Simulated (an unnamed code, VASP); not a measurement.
# Cross-check of ZrN between VASP and the unnamed code, part 2 of 2

One calculation is typed for both programs; each brings its own data sets. How far apart do they land? The cell is taken from a series of runs on this material, whose earlier steps may have relaxed, scaled, displaced or heated it; both programs get it as it stands.

VASP 6.6.1 and the unnamed code.

So far: The starting structure; the unnamed code: relaxation of cell and atoms, PBEsol; VASP: relaxation of cell and atoms, PBEsol; Comparison.

## 5. VASP: zone-centre phonons, PBEsol, pair 2

Level of this step: PBEsol; plane waves and PAW (Zr_sv, N) (VASP).

Second derivatives magnify differences that forces hide, and they need a tight electronic threshold.

INCAR reads:

```
SYSTEM = ZrN
PREC = Accurate
ENCUT = 600
EDIFF = 1E-08
NELM = 120
ISMEAR = 1
SIGMA = 0.2
LREAL = .FALSE.
ALGO = Normal
GGA = PS
NBANDS = 14
LASPH = .TRUE.
LORBIT = 11
LWAVE = .FALSE.
LCHARG = .FALSE.
ISIF = 2
IBRION = 8
GGA_COMPAT = .FALSE.
KPAR = 2
```

POSCAR reads:

```
ZrN
1.0
    0.0000000000      2.2760150406      2.2760150406
    2.2760150406      0.0000000000      2.2760150406
    2.2760150406      2.2760150406      0.0000000000
Zr N
1 1
Direct
    0.5000000000      0.5000000000      0.5000000000
    0.0000000000      0.0000000000      0.0000000000
```

KPOINTS reads:

```
Automatic mesh
0
Gamma
20 20 20
0 0 0
```

Potentials, in the order of the species: Zr_sv and N (PBE family, release 64).

Run with:

```console
mpirun -np 2 vasp_std
```

Numbers of over 12 decimals in the logs are rounded to 6 here.

Log:

```text
[banner, memory and clock lines left out]
running    2 mpi-ranks, on    1 nodes
[...]
[... a notice as in an earlier step ...]

 LDA part: xc-table for (Slater+PW92), standard interpolation
 POSCAR, INCAR and KPOINTS ok, starting setup
[...]
entering main loop
       N       E                     dE             d eps       ncg     rms          rms(c)
DAV:   1     0.122853404228E+03    0.12285E+03   -0.97959E+03  7168   0.134E+03
DAV:   2    -0.173435579260E+02   -0.14020E+03   -0.13193E+03  9144   0.353E+02
DAV:   3    -0.246882894914E+02   -0.73447E+01   -0.73017E+01 11946   0.740E+01
DAV:   4    -0.247622613825E+02   -0.73972E-01   -0.73929E-01  8520   0.579E+00
[...]
DAV:  13    -0.215535419194E+02    0.13738E-06   -0.29450E-07  9118   0.518E-03    0.149E-03
DAV:  14    -0.215535419086E+02    0.10804E-07   -0.13047E-08  6558   0.109E-03    0.413E-04
DAV:  15    -0.215535419183E+02   -0.97543E-08   -0.29743E-09  4160   0.654E-04
   1 F= -.21553542E+02 E0= -.21553426E+02  d E =-.346404E-03
[...]
RMM:  25    -0.640905965608E+00    0.49966E-07   -0.15357E-08 28378   0.133E-04    0.497E-05
RMM:  26    -0.640906019839E+00   -0.54231E-07   -0.42767E-07 26207   0.117E-04    0.520E-05
RMM:  27    -0.640905983559E+00    0.36281E-07    0.25196E-08 24383   0.103E-04    0.542E-05
 first order change of Fermi-energy   0.10663E-03
 force on displaced ion       1 direction 1 : -11.361   0.000   0.000
 Linear response progress:
  Degree of freedom:   2/  2
       N       E                     dE             d eps       ncg     rms          rms(c)
RMM:   1    -0.240912176937E+00   -0.24091E+00    0.25683E-02 40835   0.268E+00
RMM:   2    -0.228990397350E+00    0.11922E-01   -0.60871E-03 32958   0.556E-01    0.122E-01
RMM:   3    -0.230161112808E+00   -0.11707E-02   -0.22324E-03 35049   0.218E-01    0.632E-02
RMM:   4    -0.231495023883E+00   -0.13339E-02   -0.59375E-04 33426   0.139E-01    0.185E-02
[...]
RMM:  15    -0.231599721128E+00    0.80832E-08   -0.10668E-07 43804   0.568E-05    0.353E-07
RMM:  16    -0.231599722192E+00   -0.10638E-08   -0.10955E-07 39922   0.414E-05    0.740E-07
RMM:  17    -0.231599724555E+00   -0.23631E-08   -0.39792E-08 39225   0.341E-05    0.222E-07
 first order change of Fermi-energy  -0.25950E-04
 force on displaced ion       2 direction 1 : -11.354   0.000   0.000
 Linear response finished
```

Parts of OUTCAR (step 5):

```text
  Total        0.0428100      0.0428100      0.0428100      0.0000000     -0.0000000      0.0000000
  in kB        2.9087103      2.9087103      2.9087103      0.0000000     -0.0000000      0.0000000
  external PRESSURE =       2.9087103 kB  Pullay stress =       0.0000000 kB

 POSITION                                       TOTAL-FORCE (eV/Angst)
 -----------------------------------------------------------------------------------
      2.27602      2.27602      2.27602         0.000000      0.000000      0.000000
      0.00000      0.00000      0.00000         0.000000     -0.000000     -0.000000
 -----------------------------------------------------------------------------------
    total drift:                                0.000000      0.000000      0.000000

[... 1 part as in an earlier step ...]

[... 1 further part left out ...]
```

## 6. The unnamed code: zone-centre phonons, PBEsol, pair 2

The same cell, functional, mesh and smearing now go to the unnamed code.

The cell is taken from a series of runs on this material, whose earlier steps may have relaxed, scaled, displaced or heated it; both programs get it as it stands.

input.yaml reads:

```yaml
crystal:
  lattice:
    - [0.0, 2.2760150406, 2.2760150406]
    - [2.2760150406, 0.0, 2.2760150406]
    - [2.2760150406, 2.2760150406, 0.0]
  atoms:
    - { symbol: Zr, position: [0.5, 0.5, 0.5] }
    - { symbol: "N", position: [0.0, 0.0, 0.0] }
kpoints:
  mp_grid: { grid: [20, 20, 20] }
hamiltonian:
  xc: pbesol
scf:
  occupations: { method: methfessel_paxton, width: 0.2 }
output:
  eigenvalues: true
phonons:
  method: dfpt
  qmesh: [2, 2, 2]
  temperatures: { t_max: 1000, t_step: 50 }
  qpath:
    path:
      - [[0.0, 0.0, 0.0], [0.5, 0.0, 0.5], [0.625, 0.25, 0.625]]
      - [[0.375, 0.375, 0.75], [0.0, 0.0, 0.0], [0.5, 0.5, 0.5], [0.5, 0.25, 0.75], [0.5, 0.0, 0.5]]
    npoints: 10
basis:
  ecutwfc: 340
```

Run with:

```console
dft run input.yaml --threads 4 --pin off --max-ram 7168MiB --backend cpu --events-out ev --progress --plain --runs-dir out
```

Log:

```text
Warning: basis.ecutwfc = 340 eV is below the records' recommended 420 eV, and the density's cutoff is lower with it unless basis.ecutrho_ratio is high enough to keep the records' density cutoff: compare with a run at a higher cutoff
[...]
Crystal: 2 atoms, lattice volume = 23.581 Å³
Basis set: ecut = 340 eV, 331 PW (Γ), exchange–correlation on 40×40×40 points (8 copies of the dense FFT grid, shifted against one another)
[...]
largest difference from the sums on the solved wave vectors: F 6.38e-2 eV, S 9.61e-5 and C_V 3.23e-5 eV/K
  zero-point energy: 0.126745 eV/cell   skipped modes (ω ≤ 0): 3   left out of the sums: 3.62e-5 of the cell's modes: C_V's classical limit lies that fraction below 3 k_B per atom; for a crystal, a wire or a layer, F and S can be off by more, and a phonons.interpolated_qmesh denser along its periods is the remedy for the sampling
[key lines of the parts left out:]
SCF converged after 7 iterations
Free energy (F): -4510.891068 eV
Fermi energy:    17.958808 eV
```

Wall time 63 s (4 threads of Intel Xeon at 2.70GHz, shared host); peak memory 1.6 GiB.

## 7. Differences

What differs besides the data sets and the points named for the pairs above, as far as they apply: VASP's run holds the zone centre alone; the cutoff is 340 eV in the unnamed code and 600 eV in VASP; the unnamed code's log warns that its cutoff lies below the recommended one. Total energies have different zeros and are not compared.

Both answers:

```tsv
quantity	unnamed code	VASP	difference
optical mode 1 to 3 (cm⁻¹)	505.7	504.4	+0.27 %
```

Modes are paired by rising frequency, not by their patterns, so a pair may set unlike modes beside each other; they are those without the splitting of longitudinal modes.

## 8. VASP: zone-centre phonons, PBEsol, pair 3

Second derivatives magnify differences that forces hide, and they need a tight electronic threshold.

INCAR is that of step 5.

POSCAR is that of step 5.

KPOINTS is that of step 5.

Run with:

```console
mpirun -np 2 vasp_std
```

Log:

```text
[... set-up lines as in an earlier step ...]
 entering main loop
       N       E                     dE             d eps       ncg     rms          rms(c)
[... 15 cycles as in an earlier step ...]
   1 F= -.21553542E+02 E0= -.21553426E+02  d E =-.346404E-03
 Linear response reoptimize wavefunctions to high precision
[... 2 cycles as in an earlier step ...]
 Linear response DOF=           2
 Linear response progress:
  Degree of freedom:   1/  2
       N       E                     dE             d eps       ncg     rms          rms(c)
[... 27 cycles as in an earlier step ...]
 first order change of Fermi-energy   0.10663E-03
 force on displaced ion       1 direction 1 : -11.361   0.000   0.000
 Linear response progress:
  Degree of freedom:   2/  2
       N       E                     dE             d eps       ncg     rms          rms(c)
[... 17 cycles as in an earlier step ...]
 first order change of Fermi-energy  -0.25950E-04
 force on displaced ion       2 direction 1 : -11.354   0.000   0.000
 Linear response finished
```

Hardware: 2 MPI ranks of Intel Xeon Platinum 8488C (Sapphire Rapids), shared host.

From OUTCAR (step 8):

```text
[... 4 parts as in an earlier step ...]
```

## 9. The unnamed code: zone-centre phonons, PBEsol, pair 3

The same cell, functional, mesh and smearing now go to the unnamed code, which takes its cutoff from its data sets.

The cell is taken from a series of runs on this material, whose earlier steps may have relaxed, scaled, displaced or heated it; both programs get it as it stands.

input.yaml, the sections that differ from step 6:

```yaml
phonons:
  method: dfpt
# crystal, kpoints, hamiltonian, scf, output: as in step 6
# basis: removed
```

Run with:

```console
dft run input.yaml --threads 4 --pin off --max-ram 7168MiB --backend cpu --events-out ev --progress --plain --runs-dir out
```

Log:

```text
[...]
Crystal: 2 atoms, lattice volume = 23.581 Å³
Basis set: ecut = 420 eV, 459 PW (Γ), exchange–correlation on 48×48×48 points (8 copies of the dense FFT grid, shifted against one another)
Bands: 13, of which v1, the nominal top of the filled ones, is band 9 counted from 1 (8 counted from 0)
Symmetry: 48 space group operations
k-points: 641 of 8000 (irreducible under 8 space group operations, time reversal used)
[...]
k mesh reduced under 8 symmetry operations, with k and −k counted as one. Each operation leaves every solved perturbation unchanged. A smaller set is not used because it would not reduce the number of displacements times k-points to solve
  ASR residual: 2.673e-5 → 0.000e0 eV/Å²; symmetrization residual: 6.380e-7 eV/Å²
  ASR residual per site (eV/Å²): 2.67e-5 1.55e-6
  Γ frequencies (cm⁻¹): 0.00 0.00 0.00 501.04 501.04 501.04
  non-analytic LO–TO correction: not included (Born effective charges unavailable; polar crystals: no LO–TO splitting at Γ)
[key lines of the parts left out:]
SCF converged after 7 iterations
Free energy (F): -4510.974593 eV
Fermi energy:    17.957834 eV
```

Elapsed: 20 s, on 4 threads of Intel Xeon at 2.70GHz, shared host; peak memory 0.92 GiB.

## 10. Comparison

Compared:

```tsv
quantity	unnamed code	VASP	difference
optical mode 1 to 3 (cm⁻¹)	501.0	504.4	-0.66 %
```

Modes are paired by rising frequency, not by their patterns, so a pair may set unlike modes beside each other; they are those without the splitting of longitudinal modes.

## 11. Summary of results

```json
{
  "difference in volume (relaxation of cell and atoms, PBEsol)": "-0.11 %",
  "r.m.s. difference of the optical zone-centre modes, each program's sorted by frequency (zone-centre phonons, PBEsol, pair 2)": "1.4 cm⁻¹",
  "r.m.s. difference of the optical zone-centre modes, each program's sorted by frequency (zone-centre phonons, PBEsol, pair 3)": "3.3 cm⁻¹",
  "difference in optical mode 1 to 3 (zone-centre phonons, PBEsol, pair 3)": "-0.7 %"
}
```

The difference in volume is -0.11 % (relaxation of cell and atoms, PBEsol), within the 1.2 % picked in this series as the mark of a large difference, as far as the stopping tolerances let one tell. Among the rows given in per cent, the largest difference of the zone-centre phonons, PBEsol, pair 3 pair is in optical mode 1 to 3, -0.7 %. Pairs 2 and 3 hold one cell, so they aren't independent. How closely two codes agree says nothing of how well the functional describes the real material.

[Lines on the potential files, build, host, timing and source positions are cut from VASP's logs without a mark.]

[Logs are printed without paths, hosts, clocks, repeated set-up lines and the standing remarks that a program may print on its own settings, such as how far it seeks lower states.]

[Hosts, paths, dates, database ids (printed as entryN), source tags and the programs' standing remarks are cut or masked in the printed files.]

[VASP runs that did not converge can be left out without a line of their own.]
